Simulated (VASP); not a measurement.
# La6In5Au6 (a cell with a defect) in VASP: single point with PBE

Aim: the single point of La6In5Au6 (a cell with a defect) with PBE.

Program: VASP 6.6.1. These are calculated values, not measurements. Logs are shortened: lines on timing, memory, paths and dates and some standing lists are left out, and cuts for length are marked.

### Step 1. The cell of the first run

The cell holds a defect, 17 atoms: a = 7.815 Å, b = 7.815 Å, c = 8.729 Å, α = 90.00°, β = 90.00°, γ = 120.00°.

### Step 2. Single point, PBE

File INCAR:

```
PREC = Accurate
ENCUT = 400
EDIFF = 1E-6
ISMEAR = 0
SIGMA = 0.1
LREAL = F
LASPH = T
NELM = 200
ALGO = Normal
ISIF = 2
LWAVE = F
LCHARG = F
GGA = PE
NBANDS = 112
GGA_COMPAT = F
LMAXMIX = 6
```

File KPOINTS:

```
Automatic mesh
0
Gamma
  2 2 2
```

File POSCAR:

```
La6In5Au6
1.0
    7.8152513500      0.0000002000      0.0000000000
   -3.9076250000      6.7682066000      0.0000000000
    0.0000000000      0.0000000000      8.7285640000
Au In La
6 5 6
Direct
    0.0018657427      0.0102254561      0.2279156113
    0.3374284171      0.6683637483     -0.0006581839
    0.6603190734      0.3286283944     -0.0006549760
    0.0018586984      0.0102205804      0.7707750095
    0.3254264065      0.6631342984      0.4993441075
    0.6742534457      0.3433615435      0.4993430764
    0.2623649141      0.0041684525     -0.0006570382
    0.7364996815      0.7401444945     -0.0006537158
   -0.0038739308      0.2585284558     -0.0006552051
   -0.1203842323     -0.1950903768      0.4993439929
   -0.0017080853      0.2421654800      0.4993462842
    0.5848011281     -0.0013612346      0.2619729889
    0.4131721182      0.4125167984      0.2611877509
    0.0024897301      0.5868789525      0.2405013012
    0.5847990716     -0.0013594616      0.7367105288
    0.4131715417      0.4125148776      0.7375018388
    0.0024824604      0.5868764407      0.7581889759
```

Potentials or basis: VASP PAW PBE potentials, release 64 (Au, In_d, La).

On the command line:

```console
$ cat potpaw_PBE.64/Au/POTCAR potpaw_PBE.64/In_d/POTCAR potpaw_PBE.64/La/POTCAR > POTCAR
$ mpirun -np 1 vasp_std > vasp.out
```

OUTCAR:

```text
PREC = Accurate
   ENCUT = 400
   EDIFF = 1E-6
   ISMEAR = 0
   LREAL = F
   LASPH = T
   NELM = 200
   ISIF = 2
   GGA = PE

 ion  position               nearest neighbor table
   1  0.002  0.010  0.228-  10 2.75   9 2.80   7 2.87   8 2.89  11 2.99  13 3.19  12 3.23  14 3.31

   2  0.337  0.668  0.999-   8 2.88   7 2.96   9 2.97  17 3.17  14 3.17  12 3.27  15 3.27  16 3.28
                            13 3.28
   3  0.660  0.329  0.999-   7 2.87   9 2.94   8 2.96  17 3.20  14 3.20  16 3.26  13 3.26  12 3.28
                            15 3.28
   4  0.002  0.010  0.771-  10 2.75   9 2.80   7 2.87   8 2.89  11 2.99  16 3.19  15 3.23  17 3.31

   5  0.325  0.663  0.499-  11 2.99  15 3.16  12 3.16  13 3.16  16 3.16  14 3.21  17 3.21
   6  0.674  0.343  0.499-  11 3.01  10 3.13  13 3.14  16 3.14  15 3.19  12 3.19  17 3.23  14 3.23

   7  0.262  0.004  0.999-   3 2.87   4 2.87   1 2.87   2 2.96  15 3.42  12 3.42   9 3.52  17 3.55
                            14 3.55   8 3.56  16 3.61  13 3.61
   8  0.736  0.740  0.999-   2 2.88   4 2.89   1 2.89   3 2.96  13 3.42  16 3.42   9 3.51   7 3.56
                            17 3.56  14 3.56  12 3.62  15 3.62
   9  0.996  0.259  0.999-   1 2.80   4 2.80   3 2.94   2 2.97  14 3.30  17 3.30   8 3.51   7 3.52
                            12 3.63  15 3.63  16 3.66  13 3.66
  10  0.880  0.805  0.499-   1 2.75   4 2.75  11 3.06   6 3.13  17 3.25  14 3.25
  11  0.998  0.242  0.499-   5 2.99   4 2.99   1 2.99   6 3.01  10 3.06  15 3.49  12 3.49  17 3.50
                            14 3.50  16 3.51  13 3.51
  12  0.585  0.999  0.262-   5 3.16   6 3.19   1 3.23   2 3.27   3 3.28   7 3.42  11 3.49   8 3.62
                             9 3.63
  13  0.413  0.413  0.261-   6 3.14   5 3.16   1 3.19   3 3.26   2 3.28   8 3.42  11 3.51   7 3.61
                             9 3.66
  14  0.002  0.587  0.241-   2 3.17   3 3.20   5 3.21   6 3.23  10 3.25   9 3.30   1 3.31  11 3.50
                             7 3.55   8 3.56
  15  0.585  0.999  0.737-   5 3.16   6 3.19   4 3.23   2 3.27   3 3.28   7 3.42  11 3.49   8 3.62
                             9 3.63
  16  0.413  0.413  0.738-   6 3.14   5 3.16   4 3.19   3 3.26   2 3.28   8 3.42  11 3.51   7 3.61
                             9 3.66
  17  0.002  0.587  0.758-   2 3.17   3 3.20   5 3.21   6 3.23  10 3.25   9 3.30   4 3.31  11 3.50
                             7 3.55   8 3.56

  LATTYP: Found a hexagonal cell.
 ALAT       =     7.8152513500
 C/A-ratio  =     1.1168628633

  Lattice vectors:

 A1 = (   7.8152513500,   0.0000002000,   0.0000000000)
 A2 = (  -3.9076250000,   6.7682066000,   0.0000000000)
 A3 = (   0.0000000000,   0.0000000000,   8.7285640000)

Analysis of symmetry for initial positions (statically):
=====================================================================
 Subroutine PRICEL returns:
 Original cell was already a primitive cell.

[... 149 lines left out ...]
   EMIN   =  10.00;   EMAX   =-10.00  energy-range for DOS
   EFERMI =   0.00;   METHOD = LEGACY
   ISMEAR =     0;   SIGMA  =   0.10  broadening in eV -4-tet -1-fermi 0-gaus
   EFERMI_NEDOS =   21; number of points for ismear=-14 and -15
   IALGO  =     38    algorithm
   IMIX   =      4    mixing-type and parameters
     AMIX     =   0.40;   BMIX     =  1.00
     AMIX_MAG =   1.60;   BMIX_MAG =  1.00
  volume/ion in A,a.u.               =      27.16       183.28
  Fermi-wavevector in a.u.,A,eV,Ry     =   1.232472  2.329035 20.667081  1.518988
  Thomas-Fermi vector in A             =   2.367241
   LORBIT       =      0    0 simple, 1 ext, 2 COOP (PROOUT), +10 PAW based schemes
   GGA     = PE    functional components
   LHFCALC =     F    Hartree Fock is set to
   AEXX    =    0.0000 exact exchange contribution
   IVDW    =     0    specifies the selected vdW correction
   LEPSILON=     F    determine dielectric tensor
   LRPA    =     F    only Hartree local field effects (RPA)
 non-spin polarized calculation
 Gauss-broadening in eV      SIGMA  =   0.10
  energy-cutoff  :      400.00
  volume of cell :      461.70
 maximum number of plane-waves:      8410
 NGX is ok and might be reduce to    54
   NGX = 25   NGY = 25   NGZ = 29

 number of electron     196.9999970 magnetization

 Free energy of the ion-electron system (eV)
  ---------------------------------------------------
  ext. energy  EPLUGINS =         0.00000000
  ---------------------------------------------------
  free energy    TOTEN  =       -73.06143862 eV

  energy without entropy =      -72.99096087  energy(sigma->0) =      -73.02619974

 E-fermi :   8.0413     XC(G=0): -10.3472

 val. band max:        8.0375471463   @ k =   0.0000   0.5000   0.0000
 cond. band min:       8.0478367446   @ k =   0.5000   0.5000   0.0000
 fundamental gap:      0.0102895983
 Fermi energy:         8.0413006351

 k-point     1 :       0.0000    0.0000    0.0000
  band No.  band energies     occupation
      1     -25.0327      2.00000
      2     -25.0191      2.00000
      3     -24.9923      2.00000
      4     -24.9804      2.00000
      5     -24.8788      2.00000
      6     -24.8671      2.00000
[... 893 lines left out ...]
    109       9.2306      0.00000
    110       9.4588      0.00000
 [bands above 110 left out]

------------------------ aborting loop because EDIFF is reached ----------------------------------------

  FORCE on cell =-STRESS in cart. coord.  units (eV):
  Direction    XX          YY          ZZ          XY          YZ          ZX
  --------------------------------------------------------------------------------------
  -------------------------------------------------------------------------------------
  Total        1.1974614      2.8884362     -0.0791352     -0.7583930      0.0000000      0.0000000
  in kB        4.1553992     10.0233755     -0.2746130     -2.6317556      0.0000000      0.0000000
  external PRESSURE =       4.6347206 kB  Pullay stress =       0.0000000 kB

 VOLUME and BASIS-vectors are now :
 -----------------------------------------------------------------------------
  energy-cutoff  :      400.00
  volume of cell :      461.70
      direct lattice vectors                 reciprocal lattice vectors
     7.815251350  0.000000200  0.000000000     0.127954936  0.073874800  0.000000000
    -3.907625000  6.768206600  0.000000000    -0.000000004  0.147749625  0.000000000
     0.000000000  0.000000000  8.728564000     0.000000000  0.000000000  0.114566382

 POSITION                                       TOTAL-FORCE (eV/Angst)
 -----------------------------------------------------------------------------------
     -0.02538      0.06921      1.98938         0.038378      0.021680      0.052458
      0.02537      4.52362      8.72282         0.015995      0.013026     -0.000000
      3.87640      2.22422      8.72285         0.042066      0.026109     -0.000000
     -0.02541      0.06918      6.72776         0.038378      0.021680     -0.052458
     -0.04799      4.48823      4.35856         0.077448      0.005025     -0.000000
      3.92773      2.32394      4.35855         0.009779      0.014848     -0.000000
[... 9 lines left out ...]
      1.61709      2.79199      6.43733         0.039464      0.013822      0.012740
     -2.27389      3.97210      6.61790         0.031914      0.039825     -0.018991
 -----------------------------------------------------------------------------------
    total drift:                                0.001990      0.001352      0.070242

  FREE ENERGIE OF THE ION-ELECTRON SYSTEM (eV)
  ---------------------------------------------------
  free  energy   TOTEN  =       -73.0614386198 eV

  energy  without entropy=      -72.9909608694  energy(sigma->0) =      -73.02619974
```

stdout:

```text
POSCAR found type information on POSCAR AuInLa
 POSCAR found :  3 types and      17 ions
 scaLAPACK will be used
 -----------------------------------------------------------------------------
|                                                                             |
|                                                                             |
|     You have a (more or less) 'large supercell' and for larger cells it     |
|     might be more efficient to use real-space projection operators.         |
|     Therefore, try LREAL= Auto in the INCAR file.                           |
|     Mind: For very accurate calculation, you might also keep the            |
|     reciprocal projection scheme (i.e. LREAL=.FALSE.).                      |
|                                                                             |
 -----------------------------------------------------------------------------

 LDA part: xc-table for (Slater+PW92), standard interpolation
 POSCAR, INCAR and KPOINTS ok, starting setup
 FFT: planning ... GRIDC
 FFT: planning ... GRID_SOFT
 FFT: planning ... GRID
 WAVECAR not read
 entering main loop
```

Run time: 9.2 min. Hardware: 1 thread of Intel Xeon 6975P-C (Granite Rapids), shared host; peak memory 0.54 GiB.

Results:

- Free energy: -73.0614 eV
- Pressure: 0.5 GPa
- Largest force: 0.621 eV/Å
- Band gap on the k mesh: zero (an odd number of electrons rules out a gap without spin polarisation)

Forces in eV/Å, atoms in the order of the input:
```
Au   0.038  0.022  0.052
Au   0.016  0.013  0.000
Au   0.042  0.026  0.000
Au   0.038  0.022 -0.052
Au   0.077  0.005  0.000
Au   0.010  0.015  0.000
In   0.032  0.032  0.000
In   0.025  0.017  0.000
In   0.021 -0.002  0.000
In  -0.558 -0.274  0.000
In   0.036 -0.013  0.000
La   0.039  0.015 -0.006
La   0.039  0.014 -0.013
La   0.032  0.040  0.019
La   0.039  0.015  0.006
La   0.039  0.014  0.013
La   0.032  0.040 -0.019
```

Caveat: the k points lie up to 0.46 Å⁻¹ apart, too coarse for converged energies and pressures of a metal; spin-orbit coupling is left out, which moves the levels of the heavy elements.
